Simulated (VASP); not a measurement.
# W3N4 (P1) in VASP: notebook

Runs on W3N4. Level: PBEsol. Tasks: single point, molecular dynamics.

Everything below comes from runs of VASP 6.6.1. Logs are shortened: lines on timing, memory, paths and dates and some standing lists are left out, and cuts for length are marked.

## (1) The crystal as given

The typed cell holds 7 atoms: a = 4.171 Å, b = 4.171 Å, c = 4.171 Å, α = 90.00°, β = 90.00°, γ = 90.00°.

## (2) Single point, PBEsol

The input, INCAR:

```
SYSTEM = W3N4
PREC = Accurate ; ENCUT = 520
EDIFF = 1E-7 ; ISMEAR = -1
SIGMA = 0.05 ; LREAL = .FALSE.
LASPH = .TRUE. ; NELM = 60
ALGO = Normal ; ISIF = 2
LWAVE = .FALSE. ; LCHARG = .FALSE.
GGA = PS ; NBANDS = 40
```

The input, KPOINTS:

```
regular mesh
0
G
  4 4 4
  0 0 0
```

The input, POSCAR:

```
W3N4
1.0
    4.1711986900      0.0000000000      0.0000000000
    0.0000000000      4.1711986900      0.0000000000
    0.0000000000      0.0000000000      4.1711986900
N W
4 3
Direct
    0.5189575374      0.5207078735      0.4844667325
    0.5050411540     -0.0069792887     -0.0148012609
   -0.0151642261      0.4805721686     -0.0123619141
   -0.0120255600     -0.0173391405      0.5079264158
    0.4999924854      0.4997302106      0.0032249722
    0.0000963752      0.4971158542      0.5003729515
    0.5001543094      0.0049093801      0.4990512691
```

Potentials or basis: VASP PAW PBE potentials, release 64 (N, W_sv).

Command:

```console
cat potpaw_PBE.64/N/POTCAR potpaw_PBE.64/W_sv/POTCAR > POTCAR
mpirun -np 1 vasp_std > vasp.out
```

OUTCAR:

```text
SYSTEM = W3N4
   PREC = Accurate
   ENCUT = 520
   EDIFF = 1E-7
   ISMEAR = -1
   LREAL = .FALSE.
   LASPH = .TRUE.
   NELM = 60
   ISIF = 2
   GGA = PS

 ion  position               nearest neighbor table
   1  0.519  0.521  0.484-   6 2.01   5 2.01   7 2.02   7 2.15   5 2.17   6 2.17
   2  0.505  0.993  0.985-   7 2.03   5 2.06   5 2.12   7 2.14
   3  0.985  0.481  0.988-   5 2.02   6 2.03   6 2.14   5 2.15
   4  0.988  0.983  0.508-   6 2.03   7 2.04   7 2.14   6 2.15
   5  0.500  0.500  0.003-   1 2.01   3 2.02   2 2.06   2 2.12   3 2.15   1 2.17   7 2.92   6 2.94
                             6 2.94   7 2.95   7 2.95   6 2.96   6 2.96   7 2.98
   6  0.000  0.497  0.500-   1 2.01   4 2.03   3 2.03   3 2.14   4 2.15   1 2.17   7 2.93   7 2.93
                             5 2.94   5 2.94   5 2.96   5 2.96   7 2.97   7 2.97
   7  0.500  0.005  0.499-   1 2.02   2 2.03   4 2.04   4 2.14   2 2.14   1 2.15   5 2.92   6 2.93
                             6 2.93   5 2.95   5 2.95   6 2.97   6 2.97   5 2.98

  LATTYP: Found a simple cubic cell.
 ALAT       =     4.1711986900

  Lattice vectors:

 A1 = (   4.1711986900,   0.0000000000,   0.0000000000)
 A2 = (   0.0000000000,   4.1711986900,   0.0000000000)
 A3 = (   0.0000000000,   0.0000000000,   4.1711986900)

Analysis of symmetry for initial positions (statically):
=====================================================================
 Subroutine PRICEL returns:
 Original cell was already a primitive cell.

 Routine SETGRP: Setting up the symmetry group for a
 simple cubic supercell.

 Subroutine GETGRP returns: Found  1 space group operations
 (whereof  1 operations were pure point group operations)
 out of a pool of 48 trial point group operations.

The static configuration has the point symmetry C_1 .

Analysis of symmetry for dynamics (positions and initial velocities):
=====================================================================
 Subroutine PRICEL returns:
 Original cell was already a primitive cell.

 Routine SETGRP: Setting up the symmetry group for a
 simple cubic supercell.

 Subroutine GETGRP returns: Found  1 space group operations
 (whereof  1 operations were pure point group operations)
 out of a pool of 48 trial point group operations.

The dynamic configuration has the point symmetry C_1 .

 Subroutine INISYM returns: Found  1 space group operations
 (whereof  1 operations are pure point group operations),
 and found     1 'primitive' translations

----------------------------------------------------------------------------------------

                                     Primitive cell

  volume of cell :      72.5743

  direct lattice vectors                    reciprocal lattice vectors
     4.171198690  0.000000000  0.000000000     0.239739239  0.000000000  0.000000000
     0.000000000  4.171198690  0.000000000     0.000000000  0.239739239  0.000000000
     0.000000000  0.000000000  4.171198690     0.000000000  0.000000000  0.239739239

  length of vectors
     4.171198690  4.171198690  4.171198690     0.239739239  0.239739239  0.239739239

  position of ions in fractional coordinates (direct lattice)
     0.518957537  0.520707874  0.484466733
     0.505041154  0.993020711  0.985198739
     0.984835774  0.480572169  0.987638086
     0.987974440  0.982660860  0.507926416
     0.499992485  0.499730211  0.003224972
     0.000096375  0.497115854  0.500372951
     0.500154309  0.004909380  0.499051269

  ion indices of the primitive-cell ions
   primitive index   ion index
                 1           1
                 2           2
                 3           3
                 4           4
                 5           5
                 6           6
                 7           7

----------------------------------------------------------------------------------------

 KPOINTS: regular mesh

Automatic generation of k-mesh.
 Grid dimensions read from file:
 generate k-points for:    4    4    4

 Generating k-lattice:

  Cartesian coordinates                     Fractional coordinates (reciprocal lattice)
     0.059934810  0.000000000  0.000000000     0.250000000  0.000000000  0.000000000
     0.000000000  0.059934810  0.000000000     0.000000000  0.250000000  0.000000000
     0.000000000  0.000000000  0.059934810     0.000000000  0.000000000  0.250000000

  Length of vectors
     0.059934810  0.059934810  0.059934810

  Shift w.r.t. Gamma in fractional coordinates (k-lattice)
     0.000000000  0.000000000  0.000000000

 Subroutine IBZKPT returns following result:
 ===========================================

 Found     36 irreducible k-points:

 Following reciprocal coordinates:
            Coordinates               Weight
  0.000000  0.000000  0.000000      1.000000
  0.250000  0.000000  0.000000      2.000000
  0.000000  0.250000  0.000000      2.000000
  0.000000  0.000000  0.250000      2.000000
  0.500000  0.000000  0.000000      1.000000
  0.000000  0.500000  0.000000      1.000000
[... 16 lines left out ...]
  0.250000  0.250000  0.250000      2.000000
 -0.250000  0.250000  0.250000      2.000000
 [... further k-points ...]
   k-points           NKPTS =     36   k-points in BZ     NKDIM =     36   number of bands    NBANDS=     40
   number of dos      NEDOS =    301   number of ions     NIONS =      7
   total plane-waves  NPLWV =  32768
   dimension x,y,z NGX =    32 NGY =   32 NGZ =   32
   dimension x,y,z NGXF=    64 NGYF=   64 NGZF=   64
   ions per type =               4   3
   NGX,Y,Z   is equivalent  to a cutoff of  12.75, 12.75, 12.75 a.u.
   NGXF,Y,Z  is equivalent  to a cutoff of  25.51, 25.51, 25.51 a.u.
 SYSTEM =  W3N4
   PREC   = accura    normal or accurate (medium, high low for compatibility)
   ISTART =      0    job   : 0-new  1-cont  2-samecut
   ICHARG =      2    charge: 1-file 2-atom 10-const
   ISPIN  =      1    spin polarized calculation?
   LNONCOLLINEAR =      F non collinear calculations
   LSORBIT =      F    spin-orbit coupling
   LASPH  =      T    aspherical Exc in radial PAW
   ENCUT  =  520.0 eV  38.22 Ry    6.18 a.u.   7.76  7.76  7.76*2*pi/ulx,y,z
   NELM   =     60;   NELMIN=  2; NELMDL= -5     # of ELM steps
   EDIFF  = 0.1E-06   stopping-criterion for ELM
   LREAL  =      F    real-space projection
   EDIFFG = 0.1E-05   stopping-criterion for IOM
   NSW    =      0    number of steps for IOM
   IBRION =     -1    ionic relax: 0-MD 1-quasi-New 2-CG
   NFREE  =      0    steps in history (QN), initial steepest desc. (CG)
   ISIF   =      2    stress and relaxation
   ISYM   =      2    0-nonsym 1-usesym 2-fastsym
   POTIM  = 0.5000    time-step for ionic-motion
   TEBEG  =    0.0;   TEEND  =   0.0 temperature during run
   PSTRESS=    0.0 pullay stress
   NELECT =      62.0000    total number of electrons
   NUPDOWN=      -1.0000    fix difference up-down
   EMIN   =  10.00;   EMAX   =-10.00  energy-range for DOS
   EFERMI =   0.00;   METHOD = LEGACY
   ISMEAR =    -1;   SIGMA  =   0.05  broadening in eV -4-tet -1-fermi 0-gaus
   EFERMI_NEDOS =   21; number of points for ismear=-14 and -15
   IALGO  =     38    algorithm
   IMIX   =      4    mixing-type and parameters
     AMIX     =   0.40;   BMIX     =  1.00
     AMIX_MAG =   1.60;   BMIX_MAG =  1.00
  volume/ion in A,a.u.               =      10.37        69.97
  Fermi-wavevector in a.u.,A,eV,Ry     =   1.553381  2.935464 32.830736  2.412991
  Thomas-Fermi vector in A             =   2.657620
   LORBIT       =      0    0 simple, 1 ext, 2 COOP (PROOUT), +10 PAW based schemes
   GGA     = PS    functional components
   LHFCALC =     F    Hartree Fock is set to
   AEXX    =    0.0000 exact exchange contribution
   IVDW    =     0    specifies the selected vdW correction
   LEPSILON=     F    determine dielectric tensor
   LRPA    =     F    only Hartree local field effects (RPA)
 non-spin polarized calculation
  energy-cutoff  :      520.00
  volume of cell :       72.57
 maximum number of plane-waves:      1972
   NGX = 15   NGY = 15   NGZ = 15

 number of electron      62.0000005 magnetization

 Free energy of the ion-electron system (eV)
  ---------------------------------------------------
  ext. energy  EPLUGINS =         0.00000000
  ---------------------------------------------------
  free energy    TOTEN  =       -76.87283428 eV

  energy without entropy =      -76.82919915  energy(sigma->0) =      -76.85101672

 E-fermi :  11.0175     XC(G=0): -13.3600

 val. band max:       11.0054433991   @ k =   0.0000   0.5000   0.2500
 cond. band min:      11.0261264550   @ k =   0.5000  -0.2500   0.2500
 fundamental gap:      0.0206830560
 Fermi energy:        11.0175035189

 k-point     1 :       0.0000    0.0000    0.0000
  band No.  band energies     occupation
      1     -64.7515      2.00000
      2     -64.6784      2.00000
      3     -64.6444      2.00000
      4     -29.4492      2.00000
      5     -29.4274      2.00000
      6     -29.3990      2.00000
[... 32 lines left out ...]
     39      13.7212      0.00000
     40      13.7647      0.00000

 k-point     2 :       0.2500    0.0000    0.0000
  band No.  band energies     occupation
      1     -64.7440      2.00000
      2     -64.6817      2.00000
      3     -64.6485      2.00000
      4     -29.4089      2.00000
      5     -29.3712      2.00000
      6     -29.3442      2.00000
[... 32 lines left out ...]
     39      13.6396      0.00000
     40      13.7306      0.00000

 k-point     3 :       0.0000    0.2500    0.0000
  band No.  band energies     occupation
      1     -64.7454      2.00000
      2     -64.6773      2.00000
      3     -64.6515      2.00000
      4     -29.4118      2.00000
      5     -29.3851      2.00000
      6     -29.3309      2.00000
[... 32 lines left out ...]
     39      13.5772      0.00000
     40      13.7037      0.00000

 k-point     4 :       0.0000    0.0000    0.2500
  band No.  band energies     occupation
      1     -64.7418      2.00000
      2     -64.6873      2.00000
      3     -64.6451      2.00000
      4     -29.3888      2.00000
      5     -29.3772      2.00000
      6     -29.3513      2.00000
[... 32 lines left out ...]
     39      13.4953      0.00000
     40      13.7696      0.00000
[... 772 lines left out ...]
     39      14.4172      0.00000
     40      14.5237      0.00000

 k-point    23 :       0.2500    0.2500    0.2500
  band No.  band energies     occupation
      1     -64.7330      2.00000
      2     -64.6857      2.00000
      3     -64.6548      2.00000
      4     -29.5836      2.00000
      5     -29.1932      2.00000
      6     -29.1781      2.00000
[... 32 lines left out ...]
     39      15.3177      0.00000
     40      16.3178      0.00000

 k-point    24 :      -0.2500    0.2500    0.2500
  band No.  band energies     occupation
      1     -64.7330      2.00000
      2     -64.6857      2.00000
      3     -64.6549      2.00000
      4     -29.5940      2.00000
      5     -29.1911      2.00000
      6     -29.1788      2.00000
[... 32 lines left out ...]
     39      15.2087      0.00000
     40      16.3239      0.00000

 [... further k-points ...]

------------------------ aborting loop because EDIFF is reached ----------------------------------------

  FORCE on cell =-STRESS in cart. coord.  units (eV):
  Direction    XX          YY          ZZ          XY          YZ          ZX
  --------------------------------------------------------------------------------------
  -------------------------------------------------------------------------------------
  Total        3.1185141      4.3843985      2.0674711     -0.2900669      0.1949217      0.0675896
  in kB       68.8455157     96.7916678     45.6422865     -6.4036290      4.3031674      1.4921333
  external PRESSURE =      70.4264900 kB  Pullay stress =       0.0000000 kB

 VOLUME and BASIS-vectors are now :
 -----------------------------------------------------------------------------
  energy-cutoff  :      520.00
  volume of cell :       72.57
      direct lattice vectors                 reciprocal lattice vectors
     4.171198690  0.000000000  0.000000000     0.239739239  0.000000000  0.000000000
     0.000000000  4.171198690  0.000000000     0.000000000  0.239739239  0.000000000
     0.000000000  0.000000000  4.171198690     0.000000000  0.000000000  0.239739239

 POSITION                                       TOTAL-FORCE (eV/Angst)
 -----------------------------------------------------------------------------------
      2.16468      2.17198      2.02081        -0.270430      0.077968      0.934237
      2.10663      4.14209      4.10946        -0.312965     -0.089607      0.589269
      4.10795      2.00456      4.11963         0.608180      0.511377      0.533209
      4.12104      4.09887      2.11866         0.407114      0.324622     -0.501436
      2.08557      2.08447      0.01345        -1.466571     -1.449042     -0.559721
      0.00040      2.07357      2.08715         2.207675     -1.820846     -0.452461
      2.08624      0.02048      2.08164        -1.173003      2.445529     -0.543097
 -----------------------------------------------------------------------------------
    total drift:                                0.000261     -0.000109      0.000001

  FREE ENERGIE OF THE ION-ELECTRON SYSTEM (eV)
  ---------------------------------------------------
  free  energy   TOTEN  =       -76.8728342836 eV

  energy  without entropy=      -76.8291991526  energy(sigma->0) =      -76.85101672
```

Wall time 40 s (1 thread of Intel Xeon 6975P-C (Granite Rapids), shared host); peak memory 0.22 GiB.

What came out:

| Quantity | Value |
| --- | --- |
| Free energy | -76.8728 eV |
| Pressure | 7.0 GPa |
| Largest force | 2.897 eV/Å |
| Band gap on the k mesh | none (metal or under the smearing width) |

Forces on the atoms (eV/Å):
```
N   -0.270  0.078  0.934
N   -0.313 -0.090  0.589
N    0.608  0.511  0.533
N    0.407  0.325 -0.501
W   -1.467 -1.449 -0.560
W    2.208 -1.821 -0.452
W   -1.173  2.446 -0.543
```

Caveat: the k mesh is coarse (spacing up to 0.38 Å⁻¹), so the values aren't converged; the PAW data sets were made with another functional, which shifts forces and pressure a little. The run has no spin-orbit coupling, so splittings on W are missing.

## (3) Single point, PBEsol

The input, INCAR:

```
SYSTEM = W3N4
PREC = Accurate
ENCUT = 520
EDIFF = 1E-7
ISMEAR = -1
SIGMA = 0.05
LREAL = .FALSE.
LASPH = .TRUE.
NELM = 80
ALGO = Normal
ISIF = 2
LWAVE = .FALSE.
LCHARG = .FALSE.
GGA = PS
NBANDS = 40
```

The input, KPOINTS:

```
Automatic mesh
0
G
  4 4 4
  0 0 0
```

The input, POSCAR:

```
W3N4
1.0
    4.1711986900      0.0000000000      0.0000000000
    0.0000000000      4.1711986900      0.0000000000
    0.0000000000      0.0000000000      4.1711986900
N W
4 3
Direct
    0.5309406635      0.5441689952      0.4932876981
    0.5009746970     -0.0161807205     -0.0148408179
   -0.0143210632      0.4762280936     -0.0111977404
   -0.0134371446     -0.0263159365      0.5017341909
    0.4967557659      0.4959957925      0.0055986305
    0.0053327596      0.4900797473      0.4998028516
    0.4975946135      0.0156082232      0.4969617019
```

Potentials or basis: VASP PAW PBE potentials, release 64 (N, W_sv).

Command:

```console
cat potpaw_PBE.64/N/POTCAR potpaw_PBE.64/W_sv/POTCAR > POTCAR
mpirun -np 1 vasp_std > vasp.out
```

Run time: 38 s. Hardware: 1 thread of Intel Xeon 6975P-C (Granite Rapids), shared host; peak memory 0.22 GiB.

It converged, with:

```yaml
Free_energy: -77.1672 eV
Pressure: 6.2 GPa
Largest_force: 3.525 eV/Å
Band_gap_on_the_k_mesh: none (metal or under the smearing width)
```

Forces in eV/Å, atoms in the order of the input:
```
N   -0.681 -0.601  0.646
N   -0.252  0.292  0.285
N    0.449  0.497  0.243
N    0.341  0.553 -0.282
W   -1.266 -2.044  0.129
W    2.719 -1.925 -0.489
W   -1.311  3.229 -0.532
```

Stress tensor (GPa, compression positive):
```
 5.13 -1.33  0.41
-1.33 15.23  0.75
 0.41  0.75 -1.65
```

Levels at points of the mesh, in eV from the Fermi level:
```tsv
k point	band 29	band 30	band 31	band 32	band 33	band 34
(0.00, 0.00, 0.00)	-2.14	-2.10	-2.05	-0.62	-0.58	-0.49
(0.50, 0.00, 0.00)	-3.20	-1.64	-0.93	-0.40	0.21	0.91
(0.00, 0.50, 0.00)	-3.25	-1.52	-1.09	-0.75	0.27	1.46
(0.00, 0.00, 0.50)	-3.11	-1.64	-0.90	-0.15	0.28	0.39
(0.50, 0.50, 0.00)	-0.73	-0.54	0.46	0.86	1.21	1.50
(0.00, 0.50, 0.50)	-0.96	-0.43	0.26	0.79	1.22	1.51
(0.50, 0.00, 0.50)	-0.69	-0.58	0.45	0.52	0.54	1.52
(0.50, 0.50, 0.50)	1.20	1.22	1.28	1.49	1.71	1.76
```

Caveat: the k mesh is coarse (spacing up to 0.38 Å⁻¹), so the values aren't converged; the PAW data sets were made with another functional, which shifts forces and pressure a little. Spin-orbit coupling is left out, which matters for the levels of W.

(Continued in part 2 of 2.)
